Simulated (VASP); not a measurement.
# GW on AlP: a test of the settings

How far does the GW correction to the gap of AlP depend on the settings? The starting structure is a computed structure from the Materials Project. Cell and atoms stay as given.

Program: VASP 6.6.1. Level of theory: GW on LDA orbitals, with plane waves and PAW data sets made for GW. Results are calculated unless marked as measured.

**1. Starting point**

It takes space group F-43m (No. 216, cubic). The conventional cell has a = 5.473 Å, b = 5.473 Å, c = 5.473 Å, α = 90.00°, β = 90.00°, γ = 90.00°. P has 4 Al at 2.37 Å nearest. Nearest to Al lie 4 P at 2.37 Å. Farther neighbours are not listed.

**2. G0W0 (response cutoff 100 eV, 4×4×4 mesh)**

It reads the orbitals and their derivatives (WAVECAR and WAVEDER) of a run with the empty bands, which follows a ground-state run; neither is shown.

INCAR

```
SYSTEM = AlP
PREC = Accurate
ENCUT = 300
ISMEAR = 0
SIGMA = 0.01
LREAL = .FALSE.
GGA = CA
NBANDS = 96
ALGO = EVGW0
NELMGW = 1
ENCUTGW = 100
NOMEGA = 40
PRECFOCK = Fast
NBANDSGW = 12
LWAVE = .FALSE.
LCHARG = .FALSE.
```

POSCAR

```
AlP
1.0
    0.0000000000      2.7364837130      2.7364837130
    2.7364837130      0.0000000000      2.7364837130
    2.7364837130      2.7364837130      0.0000000000
P Al
1 1
Direct
    0.2500000000      0.2500000000      0.2500000000
    0.0000000000      0.0000000000      0.0000000000
```

KPOINTS

```
Automatic mesh
0
Gamma
4 4 4
0 0 0
```

PAW data sets: P_GW and Al_GW (LDA family, release 64).

On the command line:

```
mpirun -np 4 vasp_std
```

The program printed:

```text
[banner, memory and clock lines left out]
running    4 mpi-ranks, on    1 nodes
 distrk:  each k-point on    4 cores,    1 groups
 distr:  one band on    1 cores,    4 groups

 POSCAR found type information on POSCAR P Al
 POSCAR found :  2 types and       2 ions
|                                                                             |
|           W    W    AA    RRRRR   N    N  II  N    N   GGGG   !!!           |
|           W    W   A  A   R    R  NN   N  II  NN   N  G    G  !!!           |
|           W    W  A    A  R    R  N N  N  II  N N  N  G       !!!           |
|           W WW W  AAAAAA  RRRRR   N  N N  II  N  N N  G  GGG   !            |
|           WW  WW  A    A  R   R   N   NN  II  N   NN  G    G                |
|           W    W  A    A  R    R  N    N  II  N    N   GGGG   !!!           |
|                                                                             |
|     The default for ENCUTGWSOFT is different in this version of VASP.       |
|     please manually set ENCUTGWSOFT =100 in the INCAR file.                 |
|                                                                             |

 LDA part: xc-table for (Slater(with rela. corr.)+CA(PZ))
 , standard interpolation
 found WAVECAR, reading the header
 POSCAR, INCAR and KPOINTS ok, starting setup
 FFT: planning ... GRIDC
 FFT: planning ... GRID_SOFT
 FFT: planning ... GRID
 reading WAVECAR
 the WAVECAR file was read successfully
 initial charge from wavefunction
 available memory per node:     68.14 GB, setting MAXMEM to     69780

 The Fermi energy was updated, please check that it is located mid-gap
 values below the HOMO (VB) or above the LUMO (CB) will cause erroneous energies
 E-fermi :   4.4647

 calculate exact exchange contribution
 the WAVEDER file was read successfully
energies w=
    0.000    0.000    0.592    0.000    1.180    0.000    1.762    0.000
    2.334    0.000    2.895    0.000    3.443    0.000    3.980    0.000
    4.504    0.000    5.018    0.000    5.523    0.000    6.021    0.000
    6.514    0.000    7.005    0.000    7.497    0.000    7.993    0.000
    8.496    0.000    9.011    0.000    9.541    0.000   10.092    0.000
   10.668    0.000   11.277    0.000   11.928    0.000   12.629    0.000
   13.393    0.000   14.234    0.000   15.173    0.000   16.236    0.000
   17.456    0.000   18.879    0.000   20.574    0.000   22.633    0.000
   25.199    0.000   28.498    0.000   32.903    0.000   39.082    0.000
   48.370    0.000   63.849    0.000   94.635    0.000  184.803    0.000
 responsefunction array rank=     100
 LDA part: xc-table for (Slater(with rela. corr.)+CA(PZ))
 , standard interpolation

 min. memory requirement per mpi rank     72.5 MB, per node    290.0 MB

 allocating  10 responsefunctions rank=   100
 shmem allocating  40 responsefunctions rank=   100
 response function shared by NCSHMEM nodes    1
 Doing           10  frequencies on each core in blocks of           40
NQ=   1    0.0000    0.0000    0.0000,
|.........|.........|.........|.........|.........|.........|.........|.........
 performed         65000 updates of chi_q(r,r)
 total number of BLAS operations          4.15 Gflops
NQ=   2    0.2500    0.0000    0.0000,
|.........|.........|.........|.........|.........|.........|.........|.........
 performed        195000 updates of chi_q(r,r)
 total number of BLAS operations         13.54 Gflops
NQ=   3    0.5000    0.0000    0.0000,
|.........|.........|.........|.........|.........|.........|.........|.........
 performed        306000 updates of chi_q(r,r)
 total number of BLAS operations         20.78 Gflops
NQ=   4    0.2500    0.2500    0.0000,
|.........|.........|.........|.........|.........|.........|.........|.........
 performed        436000 updates of chi_q(r,r)
 total number of BLAS operations         28.12 Gflops
NQ=   5    0.5000    0.2500    0.0000,
|.........|.........|.........|.........|.........|.........|.........|.........
 performed        616000 updates of chi_q(r,r)
 total number of BLAS operations         40.89 Gflops
NQ=   6   -0.2500    0.2500    0.0000,
|.........|.........|.........|.........|.........|.........|.........|.........
 performed        778000 updates of chi_q(r,r)
 total number of BLAS operations         52.12 Gflops
NQ=   7    0.5000    0.5000    0.0000,
|.........|.........|.........|.........|.........|.........|.........|.........
 performed        875000 updates of chi_q(r,r)
 total number of BLAS operations         58.74 Gflops
NQ=   8   -0.2500    0.5000    0.2500,
|.........|.........|.........|.........|.........|.........|.........|.........
 performed       1000000 updates of chi_q(r,r)
 total number of BLAS operations         68.78 Gflops
 resolving degeneracies of screened two electron integrals

 calculate QP shifts <psi_nk| G(iteration)W_0 |psi_nk>: iteration 1
 entering main loop
```

Run time: 5 s. Hardware: 4 MPI ranks of Intel Xeon 6975P-C (Granite Rapids), shared host; peak memory 0.52 GiB; 18 s of CPU time.

The logs omit lines about the potential files and the build; timing stands in the text.

Parts of OUTCAR (step 2):

```text
ion  position               nearest neighbor table
   1  0.250  0.250  0.250-   2 2.37   2 2.37   2 2.37   2 2.37
   2  0.000  0.000  0.000-   1 2.37   1 2.37   1 2.37   1 2.37

  LATTYP: Found a face centered cubic cell.
 ALAT       =     5.4729674260

 Subroutine GETGRP returns: Found 24 space group operations
 (whereof 24 operations were pure point group operations)

The static configuration has the point symmetry T_d .

 Found      8 irreducible k-points:

   k-points           NKPTS =      8   k-points in BZ     NKDIM =     64   number of bands    NBANDS=     96

   dimension x,y,z NGX =    24 NGY =   24 NGZ =   24
   dimension x,y,z NGXF=    48 NGYF=   48 NGZF=   48

   ENCUT  =  300.0 eV  22.05 Ry    4.70 a.u.   5.47  5.47  5.47*2*pi/ulx,y,z

   NELECT =       8.0000    total number of electrons

  energy-cutoff  :      300.00
  volume of cell :       40.98
      direct lattice vectors                 reciprocal lattice vectors
     0.000000000  2.736483713  2.736483713    -0.182716235  0.182716235  0.182716235
     2.736483713  0.000000000  2.736483713     0.182716235 -0.182716235  0.182716235
     2.736483713  2.736483713  0.000000000     0.182716235  0.182716235 -0.182716235

 k-points in reciprocal lattice and weights: Automatic mesh
   0.00000000  0.00000000  0.00000000       0.016
   0.25000000  0.00000000  0.00000000       0.125
   0.50000000  0.00000000  0.00000000       0.062
   0.25000000  0.25000000  0.00000000       0.094
   0.50000000  0.25000000  0.00000000       0.375
  -0.25000000  0.25000000  0.00000000       0.188
   0.50000000  0.50000000  0.00000000       0.047
  -0.25000000  0.50000000  0.25000000       0.094

 E-fermi :   4.4647

 QP shifts <psi_nk| G(iteration)W_0 |psi_nk>: iteration 1
 for sc-GW calculations column KS-energies equals QP-energies in previous step
 and V_xc(KS)=  KS-energies - (<T + V_ion + V_H > + <T+V_H+V_ion>^1  + <V_x>^1)
 k-point   1 :       0.0000    0.0000    0.0000
  band No.  KS-energies  QP-energies   sigma(KS)   V_xc(KS)     V^pw_x(r,r')   Z            occupation Imag(sigma)
      1      -7.7217      -8.1665     -11.8453     -11.1743     -18.3474       0.6629       2.0000       1.3175
      2       3.7531       3.3399     -12.6205     -12.0738     -14.0813       0.7559       2.0000       0.0954
      3       3.7531       3.3399     -12.6205     -12.0738     -14.0813       0.7559       2.0000       0.0954
      4       3.7531       3.3399     -12.6205     -12.0738     -14.0813       0.7559       2.0000       0.0954
      5       6.7930       7.3863      -9.7156     -10.4902      -5.5607       0.7660       0.0000      -0.0990
      6       8.1825       8.7372      -9.1469      -9.8798      -4.8183       0.7569       0.0000      -0.1106
      7       8.1825       8.7372      -9.1469      -9.8798      -4.8183       0.7569       0.0000      -0.1106
      8       8.1825       8.7372      -9.1469      -9.8798      -4.8183       0.7569       0.0000      -0.1106
    ...

 k-point   2 :       0.2500    0.0000    0.0000
  band No.  KS-energies  QP-energies   sigma(KS)   V_xc(KS)     V^pw_x(r,r')   Z            occupation Imag(sigma)
      1      -7.0630      -7.4925     -11.9918     -11.3656     -18.2783       0.6858       2.0000       1.2199
      2       0.5419       0.0509     -11.6176     -10.9429     -14.0309       0.7277       2.0000       0.1612
      3       3.3065       2.8725     -12.4306     -11.8546     -13.9924       0.7533       2.0000       0.0993
      4       3.3065       2.8725     -12.4306     -11.8546     -13.9924       0.7533       2.0000       0.0993
      5       6.8817       7.4293      -9.2589      -9.9723      -5.1700       0.7676       0.0000      -0.0958
      6       8.7740       9.3207      -9.1573      -9.8831      -4.6604       0.7533       0.0000      -0.1254
      7       8.7740       9.3207      -9.1573      -9.8831      -4.6604       0.7533       0.0000      -0.1254
      8      10.4720      11.0197      -9.9190     -10.6600      -5.0141       0.7392       0.0000      -0.1837
    ...

 k-point   3 :       0.5000    0.0000    0.0000
  band No.  KS-energies  QP-energies   sigma(KS)   V_xc(KS)     V^pw_x(r,r')   Z            occupation Imag(sigma)
      1      -6.0333      -6.4173     -12.4345     -11.8803     -18.3984       0.6929       2.0000       1.0511
      2      -1.8198      -2.3562     -10.9345     -10.1640     -14.4133       0.6963       2.0000       0.3089
      3       2.9847       2.5260     -12.3798     -11.7707     -14.0734       0.7532       2.0000       0.1045
      4       2.9847       2.5260     -12.3798     -11.7707     -14.0734       0.7532       2.0000       0.1045
      5       6.3680       6.9016      -9.2499      -9.9429      -5.3012       0.7700       0.0000      -0.0876
      6       8.4500       8.9597      -8.8367      -9.5069      -4.4294       0.7605       0.0000      -0.1192
      7       8.4500       8.9597      -8.8367      -9.5069      -4.4294       0.7605       0.0000      -0.1192
      8      11.7762      12.0395      -8.1654      -8.5193      -2.8131       0.7440       0.0000      -0.2947
    ...

 k-point   4 :       0.2500    0.2500    0.0000
  band No.  KS-energies  QP-energies   sigma(KS)   V_xc(KS)     V^pw_x(r,r')   Z            occupation Imag(sigma)
      1      -6.8365      -7.2505     -12.0334     -11.4296     -18.2508       0.6856       2.0000       1.1807
      2       0.8255       0.3722     -11.9332     -11.3105     -14.2518       0.7278       2.0000       0.1543
      3       2.4525       1.9729     -12.0337     -11.3927     -13.8241       0.7483       2.0000       0.1102
      4       2.4525       1.9729     -12.0337     -11.3927     -13.8241       0.7483       2.0000       0.1102
      5       6.4571       6.8963      -8.6377      -9.2071      -4.6811       0.7714       0.0000      -0.0924
      6       7.6800       8.1509      -8.8744      -9.4885      -4.6354       0.7669       0.0000      -0.1093
      7      10.6888      11.2758      -9.7595     -10.5576      -4.7570       0.7355       0.0000      -0.1894
      8      10.6888      11.2758      -9.7595     -10.5576      -4.7570       0.7355       0.0000      -0.1894
    ...

[... 4 further parts left out ...]
```

G0W0 (response cutoff 100 eV, 4×4×4 mesh): the quasiparticle gap on this mesh is 2.160 eV, +0.736 eV from the LDA gap on the same points, with 96 bands.

**3. G0W0 (response cutoff 160 eV, 4×4×4 mesh)**

It reads the orbitals and their derivatives (WAVECAR and WAVEDER) of a run with the empty bands, which follows a ground-state run; neither is shown.

INCAR: that of step 2 with these lines changed.

```diff
@@ -7,6 +7,6 @@
 GGA = CA
-NBANDS = 96
+NBANDS = 192
 ALGO = EVGW0
 NELMGW = 1
-ENCUTGW = 100
+ENCUTGW = 160
 NOMEGA = 40
```

POSCAR is that of step 2.

KPOINTS is that of step 2.

On the command line:

```
mpirun -np 4 vasp_std
```

The program printed:

```text
[banner, memory and clock lines left out]
running    4 mpi-ranks, on    1 nodes
[...]
|                                                                             |
|           W    W    AA    RRRRR   N    N  II  N    N   GGGG   !!!           |
|           W    W   A  A   R    R  NN   N  II  NN   N  G    G  !!!           |
|           W    W  A    A  R    R  N N  N  II  N N  N  G       !!!           |
|           W WW W  AAAAAA  RRRRR   N  N N  II  N  N N  G  GGG   !            |
|           WW  WW  A    A  R   R   N   NN  II  N   NN  G    G                |
|           W    W  A    A  R    R  N    N  II  N    N   GGGG   !!!           |
|                                                                             |
|     The default for ENCUTGWSOFT is different in this version of VASP.       |
|     please manually set ENCUTGWSOFT =160 in the INCAR file.                 |
|                                                                             |

 LDA part: xc-table for (Slater(with rela. corr.)+CA(PZ))
[...]
total number of BLAS operations        162.14 Gflops
NQ=   4    0.2500    0.2500    0.0000,
|.........|.........|.........|.........|.........|.........|.........|.........
 performed        882000 updates of chi_q(r,r)
 total number of BLAS operations        228.59 Gflops
NQ=   5    0.5000    0.2500    0.0000,
|.........|.........|.........|.........|.........|.........|.........|.........
 performed       1245000 updates of chi_q(r,r)
 total number of BLAS operations        331.38 Gflops
NQ=   6   -0.2500    0.2500    0.0000,
|.........|.........|.........|.........|.........|.........|.........|.........
 performed       1571000 updates of chi_q(r,r)
 total number of BLAS operations        427.71 Gflops
NQ=   7    0.5000    0.5000    0.0000,
|.........|.........|.........|.........|.........|.........|.........|.........
 performed       1768000 updates of chi_q(r,r)
 total number of BLAS operations        484.79 Gflops
NQ=   8   -0.2500    0.5000    0.2500,
|.........|.........|.........|.........|.........|.........|.........|.........
 performed       2020000 updates of chi_q(r,r)
 total number of BLAS operations        565.72 Gflops
 resolving degeneracies of screened two electron integrals

 calculate QP shifts <psi_nk| G(iteration)W_0 |psi_nk>: iteration 1
 entering main loop
[key lines of the parts left out:]
E-fermi :   4.4647
```

It took 10 s on 4 MPI ranks; peak memory 0.7 GiB; 40 s of CPU time.

Parts of OUTCAR (step 3):

```text
 QP shifts <psi_nk| G(iteration)W_0 |psi_nk>: iteration 1
 for sc-GW calculations column KS-energies equals QP-energies in previous step
 and V_xc(KS)=  KS-energies - (<T + V_ion + V_H > + <T+V_H+V_ion>^1  + <V_x>^1)
 k-point   1 :       0.0000    0.0000    0.0000
  band No.  KS-energies  QP-energies   sigma(KS)   V_xc(KS)     V^pw_x(r,r')   Z            occupation Imag(sigma)
      1      -7.7217      -8.2913     -12.0320     -11.1743     -18.3474       0.6641       2.0000       1.2617
      2       3.7531       3.1539     -12.8679     -12.0738     -14.0813       0.7545       2.0000       0.0404
      3       3.7531       3.1539     -12.8679     -12.0738     -14.0813       0.7545       2.0000       0.0404
      4       3.7531       3.1539     -12.8679     -12.0738     -14.0813       0.7545       2.0000       0.0404
      5       6.7930       7.2487      -9.8927     -10.4902      -5.5607       0.7628       0.0000      -0.1273
      6       8.1825       8.6419      -9.2718      -9.8798      -4.8183       0.7557       0.0000      -0.1360
      7       8.1825       8.6419      -9.2718      -9.8798      -4.8183       0.7557       0.0000      -0.1360
      8       8.1825       8.6419      -9.2718      -9.8798      -4.8183       0.7557       0.0000      -0.1360
    ...

[... 1 part as in an earlier step ...]

[... 2 further parts left out ...]
[key lines of the parts left out:]
E-fermi :   4.4647
```

G0W0 (response cutoff 160 eV, 4×4×4 mesh): the quasiparticle gap on this mesh is 2.281 eV, +0.858 eV from the LDA gap on the same points, with 192 bands.

**4. G0W0 (response cutoff 240 eV, 4×4×4 mesh)**

It reads the orbitals and their derivatives (WAVECAR and WAVEDER) of a run with the empty bands, which follows a ground-state run; neither is shown.

INCAR: that of step 3 with these lines changed.

```diff
@@ -7,6 +7,6 @@
 GGA = CA
-NBANDS = 192
+NBANDS = 348
 ALGO = EVGW0
 NELMGW = 1
-ENCUTGW = 160
+ENCUTGW = 240
 NOMEGA = 40
```

POSCAR is that of step 3.

KPOINTS is that of step 3.

On the command line:

```
mpirun -np 4 vasp_std
```

The program printed:

```text
[banner, memory and clock lines left out]
running    4 mpi-ranks, on    1 nodes
[...]
|                                                                             |
|           W    W    AA    RRRRR   N    N  II  N    N   GGGG   !!!           |
|           W    W   A  A   R    R  NN   N  II  NN   N  G    G  !!!           |
|           W    W  A    A  R    R  N N  N  II  N N  N  G       !!!           |
|           W WW W  AAAAAA  RRRRR   N  N N  II  N  N N  G  GGG   !            |
|           WW  WW  A    A  R   R   N   NN  II  N   NN  G    G                |
|           W    W  A    A  R    R  N    N  II  N    N   GGGG   !!!           |
|                                                                             |
|     The default for ENCUTGWSOFT is different in this version of VASP.       |
|     please manually set ENCUTGWSOFT =240 in the INCAR file.                 |
|                                                                             |

 LDA part: xc-table for (Slater(with rela. corr.)+CA(PZ))
[...]
total number of BLAS operations       1068.33 Gflops
NQ=   4    0.2500    0.2500    0.0000,
|.........|.........|.........|.........|.........|.........|.........|.........
 performed       1603000 updates of chi_q(r,r)
 total number of BLAS operations       1517.09 Gflops
NQ=   5    0.5000    0.2500    0.0000,
|.........|.........|.........|.........|.........|.........|.........|.........
 performed       2263000 updates of chi_q(r,r)
 total number of BLAS operations       2157.04 Gflops
NQ=   6   -0.2500    0.2500    0.0000,
|.........|.........|.........|.........|.........|.........|.........|.........
 performed       2856000 updates of chi_q(r,r)
 total number of BLAS operations       2715.86 Gflops
NQ=   7    0.5000    0.5000    0.0000,
|.........|.........|.........|.........|.........|.........|.........|.........
 performed       3215000 updates of chi_q(r,r)
 total number of BLAS operations       3052.59 Gflops
NQ=   8   -0.2500    0.5000    0.2500,
|.........|.........|.........|.........|.........|.........|.........|.........
 performed       3675000 updates of chi_q(r,r)
 total number of BLAS operations       3529.62 Gflops
 resolving degeneracies of screened two electron integrals

 calculate QP shifts <psi_nk| G(iteration)W_0 |psi_nk>: iteration 1
 entering main loop
[key lines of the parts left out:]
E-fermi :   4.4647
```

Elapsed: 45 s, on 4 MPI ranks; peak memory 1.1 GiB; 2 min of CPU time.

From OUTCAR (step 4):

```text
 QP shifts <psi_nk| G(iteration)W_0 |psi_nk>: iteration 1
 for sc-GW calculations column KS-energies equals QP-energies in previous step
 and V_xc(KS)=  KS-energies - (<T + V_ion + V_H > + <T+V_H+V_ion>^1  + <V_x>^1)
 k-point   1 :       0.0000    0.0000    0.0000
  band No.  KS-energies  QP-energies   sigma(KS)   V_xc(KS)     V^pw_x(r,r')   Z            occupation Imag(sigma)
      1      -7.7217      -8.3488     -12.1183     -11.1743     -18.3474       0.6643       2.0000       1.1738
      2       3.7531       3.0587     -12.9919     -12.0738     -14.0813       0.7563       2.0000      -0.0236
      3       3.7531       3.0587     -12.9919     -12.0738     -14.0813       0.7563       2.0000      -0.0236
      4       3.7531       3.0587     -12.9919     -12.0738     -14.0813       0.7563       2.0000      -0.0236
      5       6.7930       7.1708      -9.9959     -10.4902      -5.5607       0.7643       0.0000      -0.1798
      6       8.1825       8.5931      -9.3370      -9.8798      -4.8183       0.7564       0.0000      -0.1685
      7       8.1825       8.5931      -9.3370      -9.8798      -4.8183       0.7564       0.0000      -0.1685
      8       8.1825       8.5931      -9.3370      -9.8798      -4.8183       0.7564       0.0000      -0.1685
    ...

[... 1 part as in an earlier step ...]

[... 2 further parts left out ...]
[key lines of the parts left out:]
E-fermi :   4.4647
```

G0W0 (response cutoff 240 eV, 4×4×4 mesh): the quasiparticle gap on this mesh is 2.341 eV, +0.918 eV from the LDA gap on the same points, with 348 bands.

(Continued in part 2 of 2.)

[Lines on the potential files, build, host, timing and source positions are cut from VASP's logs without a mark.]

[Logs are printed without paths, hosts, clocks, repeated set-up lines and the standing remarks that a program may print on its own settings, such as how far it seeks lower states.]

[Hosts, paths, dates, database ids (printed as entryN), source tags and the programs' standing remarks are cut or masked in the printed files.]
